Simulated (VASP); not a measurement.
# Ta2O5 (P1) in VASP: notebook

The runs below take Ta2O5 through single point, with r2SCAN.

All numbers are computed with VASP 6.6.1; they aren't measurements. Logs are shortened: lines on timing, memory, paths and dates and some standing lists are left out, and cuts for length are marked.

### 1 The cell of the first run

The typed cell holds 7 atoms: a = 3.958 Å, b = 3.958 Å, c = 5.768 Å, α = 111.11°, β = 111.11°, γ = 80.79°.

### 2 Single point, r2SCAN (atom 5 (O) moved -0.067 Å towards its neighbour atom 1 (Ta) at 2.141 Å)

POSCAR

```
Ta2O5
1.0
    3.0140615553     -2.5646497160      0.0080547645
    3.0140615553      2.5646497160      0.0080547645
   -2.7406136253      0.0000000000      5.0749196123
Ta O
2 5
Direct
    0.2283136835      0.1530344410      0.2937755656
    0.8469655590      0.7716863165      0.7062244344
    0.6330858335      0.2167974832      0.6478207565
    0.2364297572      0.1138242488      0.9596519125
    0.2783371983      0.7409356438      0.5064245032
    0.8861757512      0.7635702428      0.0403480875
    0.7832025168      0.3669141665      0.3521792435
```

INCAR.step1

```
SYSTEM = Ta2O5
  PREC = Accurate
  ENCUT = 520
  ISMEAR = 0
  SIGMA = 0.05
  LREAL = .False.
  LASPH = .True.
  NELM = 100
  NBANDS = 35
  GGA = PE
  ALGO = Normal
  EDIFF = 1E-4
  LWAVE = .True.
  LCHARG = .False.
```

INCAR.step2

```
SYSTEM = Ta2O5
  PREC = Accurate
  ENCUT = 520
  EDIFF = 1E-6
  ISMEAR = 0
  SIGMA = 0.05
  LREAL = .False.
  LASPH = .True.
  NELM = 100
  ALGO = Normal
  ISIF = 2
  LWAVE = .False.
  LCHARG = .True.
  METAGGA = R2SCAN
  LMIXTAU = .True.
  LELF = .True.
  LVHAR = .True.
  NBANDS = 35
  ISTART = 1
```

KPOINTS

```
Automatic mesh
0
Gamma
  6 6 6
  0 0 0
```

Potentials or basis: VASP PAW PBE potentials, release 64 (Ta_pv, O).

Run with:

```
cat potpaw_PBE.64/Ta_pv/POTCAR potpaw_PBE.64/O/POTCAR > POTCAR
cp INCAR.step1 INCAR
mpirun -np 1 vasp_std > vasp.out
cp INCAR.step2 INCAR
mpirun -np 1 vasp_std > vasp.out
```

OUTCAR:

```text
SYSTEM = Ta2O5
   PREC = Accurate
   ENCUT = 520
   EDIFF = 1E-6
   ISMEAR = 0
   LREAL = .False.
   LASPH = .True.
   NELM = 100
   ISIF = 2
   METAGGA = R2SCAN
   ISTART = 1

 ion  position               nearest neighbor table
   1  0.228  0.153  0.294-   4 1.89   7 1.92   6 1.99   3 2.05   5 2.21   5 2.32   7 2.35   2 3.07
                             2 3.34   2 3.34   2 3.34
   2  0.847  0.772  0.706-   6 1.89   3 1.92   4 1.99   7 2.05   5 2.13   5 2.35   3 2.35   1 3.07
                             1 3.34   1 3.34   1 3.34
   3  0.633  0.217  0.648-   2 1.92   1 2.05   2 2.35
   4  0.236  0.114  0.960-   1 1.89   2 1.99
   5  0.278  0.741  0.506-   2 2.13   1 2.21   1 2.32   2 2.35
   6  0.886  0.764  0.040-   2 1.89   1 1.99
   7  0.783  0.367  0.352-   1 1.92   2 2.05   1 2.35

  LATTYP: Found a base centered monoclinic cell.
 ALAT       =     6.0281446361
 B/A-ratio  =     0.8508918982
 C/A-ratio  =     0.9567867228
 COS(beta)  =    -0.4728168814

  Lattice vectors:

 A1 = (   3.0140615553,  -2.5646497160,   0.0080547645)
 A2 = (   3.0140615553,   2.5646497160,   0.0080547645)
 A3 = (  -2.7406136253,   0.0000000000,   5.0749196123)

Analysis of symmetry for initial positions (statically):
=====================================================================
 Subroutine PRICEL returns:
 Original cell was already a primitive cell.

 Routine SETGRP: Setting up the symmetry group for a
 base centered monoclinic supercell.

 Subroutine GETGRP returns: Found  1 space group operations
 (whereof  1 operations were pure point group operations)
 out of a pool of  4 trial point group operations.

The static configuration has the point symmetry C_1 .

Analysis of symmetry for dynamics (positions and initial velocities):
=====================================================================
 Subroutine PRICEL returns:
 Original cell was already a primitive cell.

 Routine SETGRP: Setting up the symmetry group for a
 base centered monoclinic supercell.

 Subroutine GETGRP returns: Found  1 space group operations
 (whereof  1 operations were pure point group operations)
 out of a pool of  4 trial point group operations.

The dynamic configuration has the point symmetry C_1 .

 Subroutine INISYM returns: Found  1 space group operations
 (whereof  1 operations are pure point group operations),
 and found     1 'primitive' translations

----------------------------------------------------------------------------------------

                                     Primitive cell

  volume of cell :      78.5716

  direct lattice vectors                    reciprocal lattice vectors
     3.014061555 -2.564649716  0.008054765     0.165650051 -0.194958398  0.089456154
     3.014061555  2.564649716  0.008054765     0.165650051  0.194958398  0.089456154
    -2.740613625  0.000000000  5.074919612    -0.000525830  0.000000000  0.196763492

  length of vectors
     3.957532072  3.957532072  5.767648751     0.271018671  0.271018671  0.196764194

  position of ions in fractional coordinates (direct lattice)
     0.228313683  0.153034441  0.293775566
     0.846965559  0.771686317  0.706224434
     0.633085833  0.216797483  0.647820757
     0.236429757  0.113824249  0.959651913
     0.278337198  0.740935644  0.506424503
     0.886175751  0.763570243  0.040348087
     0.783202517  0.366914167  0.352179243

  ion indices of the primitive-cell ions
   primitive index   ion index
                 1           1
                 2           2
                 3           3
                 4           4
                 5           5
                 6           6
                 7           7

----------------------------------------------------------------------------------------

 KPOINTS: Automatic mesh

Automatic generation of k-mesh.
 Grid dimensions read from file:
 generate k-points for:    6    6    6

 Generating k-lattice:

  Cartesian coordinates                     Fractional coordinates (reciprocal lattice)
     0.027608342 -0.032493066  0.014909359     0.166666667  0.000000000 -0.000000000
     0.027608342  0.032493066  0.014909359     0.000000000  0.166666667 -0.000000000
    -0.000087638  0.000000000  0.032793915     0.000000000  0.000000000  0.166666667

  Length of vectors
     0.045169778  0.045169778  0.032794032

  Shift w.r.t. Gamma in fractional coordinates (k-lattice)
     0.000000000  0.000000000  0.000000000

 Subroutine IBZKPT returns following result:
 ===========================================

 Found    112 irreducible k-points:

 Following reciprocal coordinates:
            Coordinates               Weight
  0.000000  0.000000  0.000000      1.000000
  0.166667  0.000000  0.000000      2.000000
 -0.000000 -0.166667  0.000000      2.000000
  0.333333  0.000000  0.000000      2.000000
 -0.000000 -0.333333 -0.000000      2.000000
  0.500000  0.000000  0.000000      1.000000
[... 16 lines left out ...]
 -0.000000 -0.166667 -0.166667      2.000000
  0.333333  0.000000  0.166667      2.000000
 [... further k-points ...]
   k-points           NKPTS =    112   k-points in BZ     NKDIM =    112   number of bands    NBANDS=     35
   number of dos      NEDOS =    301   number of ions     NIONS =      7
   total plane-waves  NPLWV =  43200
   dimension x,y,z NGX =    30 NGY =   30 NGZ =   48
   dimension x,y,z NGXF=    60 NGYF=   60 NGZF=   96
   ions per type =               2   5
   NGX,Y,Z   is equivalent  to a cutoff of  12.60, 12.60, 13.84 a.u.
   NGXF,Y,Z  is equivalent  to a cutoff of  25.20, 25.20, 27.67 a.u.
 SYSTEM =  Ta2O5
   PREC   = accura    normal or accurate (medium, high low for compatibility)
   ISTART =      1    job   : 0-new  1-cont  2-samecut
   ICHARG =      0    charge: 1-file 2-atom 10-const
   ISPIN  =      1    spin polarized calculation?
   LNONCOLLINEAR =      F non collinear calculations
   LSORBIT =      F    spin-orbit coupling
   LASPH  =      T    aspherical Exc in radial PAW
   ENCUT  =  520.0 eV  38.22 Ry    6.18 a.u.   7.36  7.36 10.72*2*pi/ulx,y,z
   NELM   =    100;   NELMIN=  2; NELMDL=  0     # of ELM steps
   EDIFF  = 0.1E-05   stopping-criterion for ELM
   LREAL  =      F    real-space projection
   EDIFFG = 0.1E-04   stopping-criterion for IOM
   NSW    =      0    number of steps for IOM
   IBRION =     -1    ionic relax: 0-MD 1-quasi-New 2-CG
   NFREE  =      0    steps in history (QN), initial steepest desc. (CG)
   ISIF   =      2    stress and relaxation
   ISYM   =      2    0-nonsym 1-usesym 2-fastsym
   POTIM  = 0.5000    time-step for ionic-motion
   TEBEG  =    0.0;   TEEND  =   0.0 temperature during run
   PSTRESS=    0.0 pullay stress
   NELECT =      52.0000    total number of electrons
   NUPDOWN=      -1.0000    fix difference up-down
   EMIN   =  10.00;   EMAX   =-10.00  energy-range for DOS
   EFERMI =   0.00;   METHOD = LEGACY
   ISMEAR =     0;   SIGMA  =   0.05  broadening in eV -4-tet -1-fermi 0-gaus
   EFERMI_NEDOS =   21; number of points for ismear=-14 and -15
   IALGO  =     38    algorithm
   IMIX   =      4    mixing-type and parameters
     AMIX     =   0.40;   BMIX     =  1.00
     AMIX_MAG =   1.60;   BMIX_MAG =  1.00
  volume/ion in A,a.u.               =      11.22        75.75
  Fermi-wavevector in a.u.,A,eV,Ry     =   1.426661  2.695998 27.692768  2.035361
  Thomas-Fermi vector in A             =   2.546914
   LORBIT       =      0    0 simple, 1 ext, 2 COOP (PROOUT), +10 PAW based schemes
   METAGGA = R2SCAN    functional components
   LHFCALC =     F    Hartree Fock is set to
   AEXX    =    0.0000 exact exchange contribution
   IVDW    =     0    specifies the selected vdW correction
   LEPSILON=     F    determine dielectric tensor
   LRPA    =     F    only Hartree local field effects (RPA)
 non-spin polarized calculation
 Gauss-broadening in eV      SIGMA  =   0.05
  energy-cutoff  :      520.00
  volume of cell :       78.57
 maximum number of plane-waves:      2136
 NGX is ok and might be reduce to    30
   NGX = 15   NGY = 15   NGZ = 21

 number of electron      51.9999988 magnetization

 Free energy of the ion-electron system (eV)
  ---------------------------------------------------
  ext. energy  EPLUGINS =         0.00000000
  ---------------------------------------------------
  free energy    TOTEN  =      -145.67639329 eV

  energy without entropy =     -145.67639329  energy(sigma->0) =     -145.67639329

 E-fermi :   3.1658     XC(G=0): -12.1125

 val. band max:        2.8984095419   @ k =   0.0000   0.0000   0.0000
 cond. band min:       5.6813931791   @ k =   0.5000   0.0000   0.0000
 fundamental gap:      2.7829836372
 Fermi energy:         3.1658063378

 k-point     1 :       0.0000    0.0000    0.0000
  band No.  band energies     occupation
      1     -33.3046      2.00000
      2     -33.1478      2.00000
      3     -32.9922      2.00000
      4     -32.9639      2.00000
      5     -32.9015      2.00000
      6     -32.7400      2.00000
[... 27 lines left out ...]
     34       9.7560      0.00000
     35      10.7413      0.00000

 k-point     2 :       0.1667    0.0000    0.0000
  band No.  band energies     occupation
      1     -33.2908      2.00000
      2     -33.1497      2.00000
      3     -33.0047      2.00000
      4     -32.9716      2.00000
      5     -32.8993      2.00000
      6     -32.7596      2.00000
[... 27 lines left out ...]
     34       9.9561      0.00000
     35      10.4933      0.00000

 k-point     3 :      -0.0000   -0.1667    0.0000
  band No.  band energies     occupation
      1     -33.2897      2.00000
      2     -33.1514      2.00000
      3     -33.0012      2.00000
      4     -32.9744      2.00000
      5     -32.8981      2.00000
      6     -32.7599      2.00000
[... 27 lines left out ...]
     34       9.9168      0.00000
     35      10.5321      0.00000
[... 723 lines left out ...]
 k-point    23 :      -0.0000   -0.1667   -0.1667
  band No.  band energies     occupation
      1     -33.2395      2.00000
      2     -33.1565      2.00000
      3     -33.0063      2.00000
      4     -32.9831      2.00000
      5     -32.8756      2.00000
      6     -32.8188      2.00000
[... 27 lines left out ...]
     34      10.0058      0.00000
     35      10.4464      0.00000

 k-point    24 :       0.3333    0.0000    0.1667
  band No.  band energies     occupation
      1     -33.2446      2.00000
      2     -33.1164      2.00000
      3     -33.0546      2.00000
      4     -32.9994      2.00000
      5     -32.8820      2.00000
      6     -32.8323      2.00000
[... 27 lines left out ...]
     34      10.0722      0.00000
     35      10.6497      0.00000

 [... further k-points ...]

------------------------ aborting loop because EDIFF is reached ----------------------------------------

  FORCE on cell =-STRESS in cart. coord.  units (eV):
  Direction    XX          YY          ZZ          XY          YZ          ZX
  --------------------------------------------------------------------------------------
  -------------------------------------------------------------------------------------
  Total        0.7930717      0.0038783      1.4524825      0.0045807      0.3361720      0.1082696
  in kB       16.1717627      0.0790840     29.6180085      0.0934059      6.8549851      2.2077582
  external PRESSURE =      15.2896184 kB  Pullay stress =       0.0000000 kB

 VOLUME and BASIS-vectors are now :
 -----------------------------------------------------------------------------
  energy-cutoff  :      520.00
  volume of cell :       78.57
      direct lattice vectors                 reciprocal lattice vectors
     3.014061555 -2.564649716  0.008054765     0.165650051 -0.194958398  0.089456154
     3.014061555  2.564649716  0.008054765     0.165650051  0.194958398  0.089456154
    -2.740613625  0.000000000  5.074919612    -0.000525830  0.000000000  0.196763492

 POSITION                                       TOTAL-FORCE (eV/Angst)
 -----------------------------------------------------------------------------------
      0.34428     -0.19306      1.49396        -0.004947      0.131951      0.254188
      2.94323     -0.19306      3.59707         0.042478     -0.010004     -0.106643
      0.78617     -1.06763      3.29448         0.562556      0.349092      0.089579
     -1.57435     -0.31444      4.87298         0.146550      0.016834      0.034526
      1.68424      1.18640      2.57827        -0.756766     -0.500275     -0.550246
      4.86186     -0.31444      0.21805        -0.152117     -0.080360      0.252516
      2.50134     -1.06763      1.79655         0.162246      0.092761      0.026081
 -----------------------------------------------------------------------------------
    total drift:                                0.000073     -0.002684     -0.000024

  FREE ENERGIE OF THE ION-ELECTRON SYSTEM (eV)
  ---------------------------------------------------
  free  energy   TOTEN  =      -145.6763932948 eV

  energy  without entropy=     -145.6763932948  energy(sigma->0) =     -145.67639329
```

Run time: 11 min. Hardware: 1 thread of Intel Xeon Platinum 8488C (Sapphire Rapids), shared host; peak memory 0.37 GiB.

What came out:

```
Free energy            : -145.6764 eV
Pressure               : 1.5 GPa
Largest force          : 1.061 eV/Å
Band gap on the k mesh : 2.78 eV (least direct gap 3.36 eV)
```

Forces in eV/Å, atoms in the order of the input:
```
Ta  -0.005  0.132  0.254
Ta   0.042 -0.010 -0.107
O    0.563  0.349  0.090
O    0.147  0.017  0.035
O   -0.757 -0.500 -0.550
O   -0.152 -0.080  0.253
O    0.162  0.093  0.026
```

Caveat: the cell differs from its parent crystal (atom 5 (O) moved -0.067 Å towards its neighbour atom 1 (Ta) at 2.141 Å); the PAW data sets were made with another functional, which shifts forces and pressure a little; spin-orbit coupling is left out, which moves the levels of the heavy elements.

### 3 Single point, r2SCAN (atom 5 (O) moved +0.033 Å towards its neighbour atom 1 (Ta) at 2.141 Å)

Changes to POSCAR since step 2:

```diff
@@ -12,3 +12,3 @@
     0.2364297572      0.1138242488      0.9596519125
-    0.2783371983      0.7409356438      0.5064245032
+    0.2760713820      0.7143066444      0.4967925644
     0.8861757512      0.7635702428      0.0403480875
```

INCAR.step1

```
ALGO = Normal
EDIFF = 1E-4
ENCUT = 520
GGA = PE
ISMEAR = 0
LASPH = T
LCHARG = F
LREAL = F
LWAVE = T
NBANDS = 35
NELM = 60
PREC = Accurate
SIGMA = 0.05
```

INCAR.step2

```
ALGO = Normal
EDIFF = 1E-7
ENCUT = 520
ISIF = 2
ISMEAR = 0
ISTART = 1
LASPH = T
LCHARG = F
LMIXTAU = T
LREAL = F
LWAVE = F
METAGGA = R2SCAN
NBANDS = 35
NELM = 60
PREC = Accurate
SIGMA = 0.05
```

KPOINTS

```
k-points
0
Gamma
  6 6 6
```

Potentials or basis: VASP PAW PBE potentials, release 64 (Ta_pv, O).

Run with:

```
cat potpaw_PBE.64/Ta_pv/POTCAR potpaw_PBE.64/O/POTCAR > POTCAR
cp INCAR.step1 INCAR
mpirun -np 1 vasp_std > vasp.out
cp INCAR.step2 INCAR
mpirun -np 1 vasp_std > vasp.out
```

It took 12 min on 1 thread of Intel Xeon Platinum 8488C (Sapphire Rapids), shared host; peak memory 0.37 GiB.

It converged, with:

| Property | Result |
| --- | --- |
| Free energy | -145.7007 eV |
| Pressure | 2.3 GPa |
| Largest force | 0.606 eV/Å |
| Band gap on the k mesh | 2.85 eV (least direct gap 3.38 eV) |

Forces on the atoms (eV/Å):
```
Ta  -0.005 -0.238  0.035
Ta  -0.035 -0.134 -0.125
O   -0.175 -0.047  0.021
O    0.204 -0.035 -0.196
O    0.399  0.345  0.299
O   -0.209  0.017  0.041
O   -0.179  0.092 -0.075
```

Stress tensor (GPa, compression positive):
```
 1.99  0.05  0.10
 0.05  2.25 -0.32
 0.10 -0.32  2.73
```

Levels at points of the mesh, in eV from the valence-band top:
```
           k point  band 24  band 25  band 26  band 27  band 28  band 29
(0.00, 0.00, 0.00)    -1.44    -1.02     0.00     3.96     4.27     4.66
(0.50, 0.00, 0.00)    -0.95    -0.73    -0.60     2.87     4.23     4.58
(0.00, 0.50, 0.00)    -0.92    -0.74    -0.61     2.85     4.20     4.63
(0.50, 0.50, 0.00)    -1.03    -0.31    -0.24     3.37     3.45     4.36
(0.00, 0.00, 0.50)    -1.07    -0.92    -0.73     4.47     4.54     4.61
(0.50, 0.00, 0.50)    -1.30    -1.06    -0.52     3.73     4.18     4.65
(0.00, 0.50, 0.50)    -1.25    -1.03    -0.52     3.68     4.21     4.65
(0.50, 0.50, 0.50)    -0.97    -0.57    -0.10     3.34     3.79     4.01
```

Caveat: the cell differs from its parent crystal (atom 5 (O) moved +0.033 Å towards its neighbour atom 1 (Ta) at 2.141 Å); the PAW data sets were made with another functional, which shifts forces and pressure a little; spin-orbit coupling is left out, which moves the levels of the heavy elements.
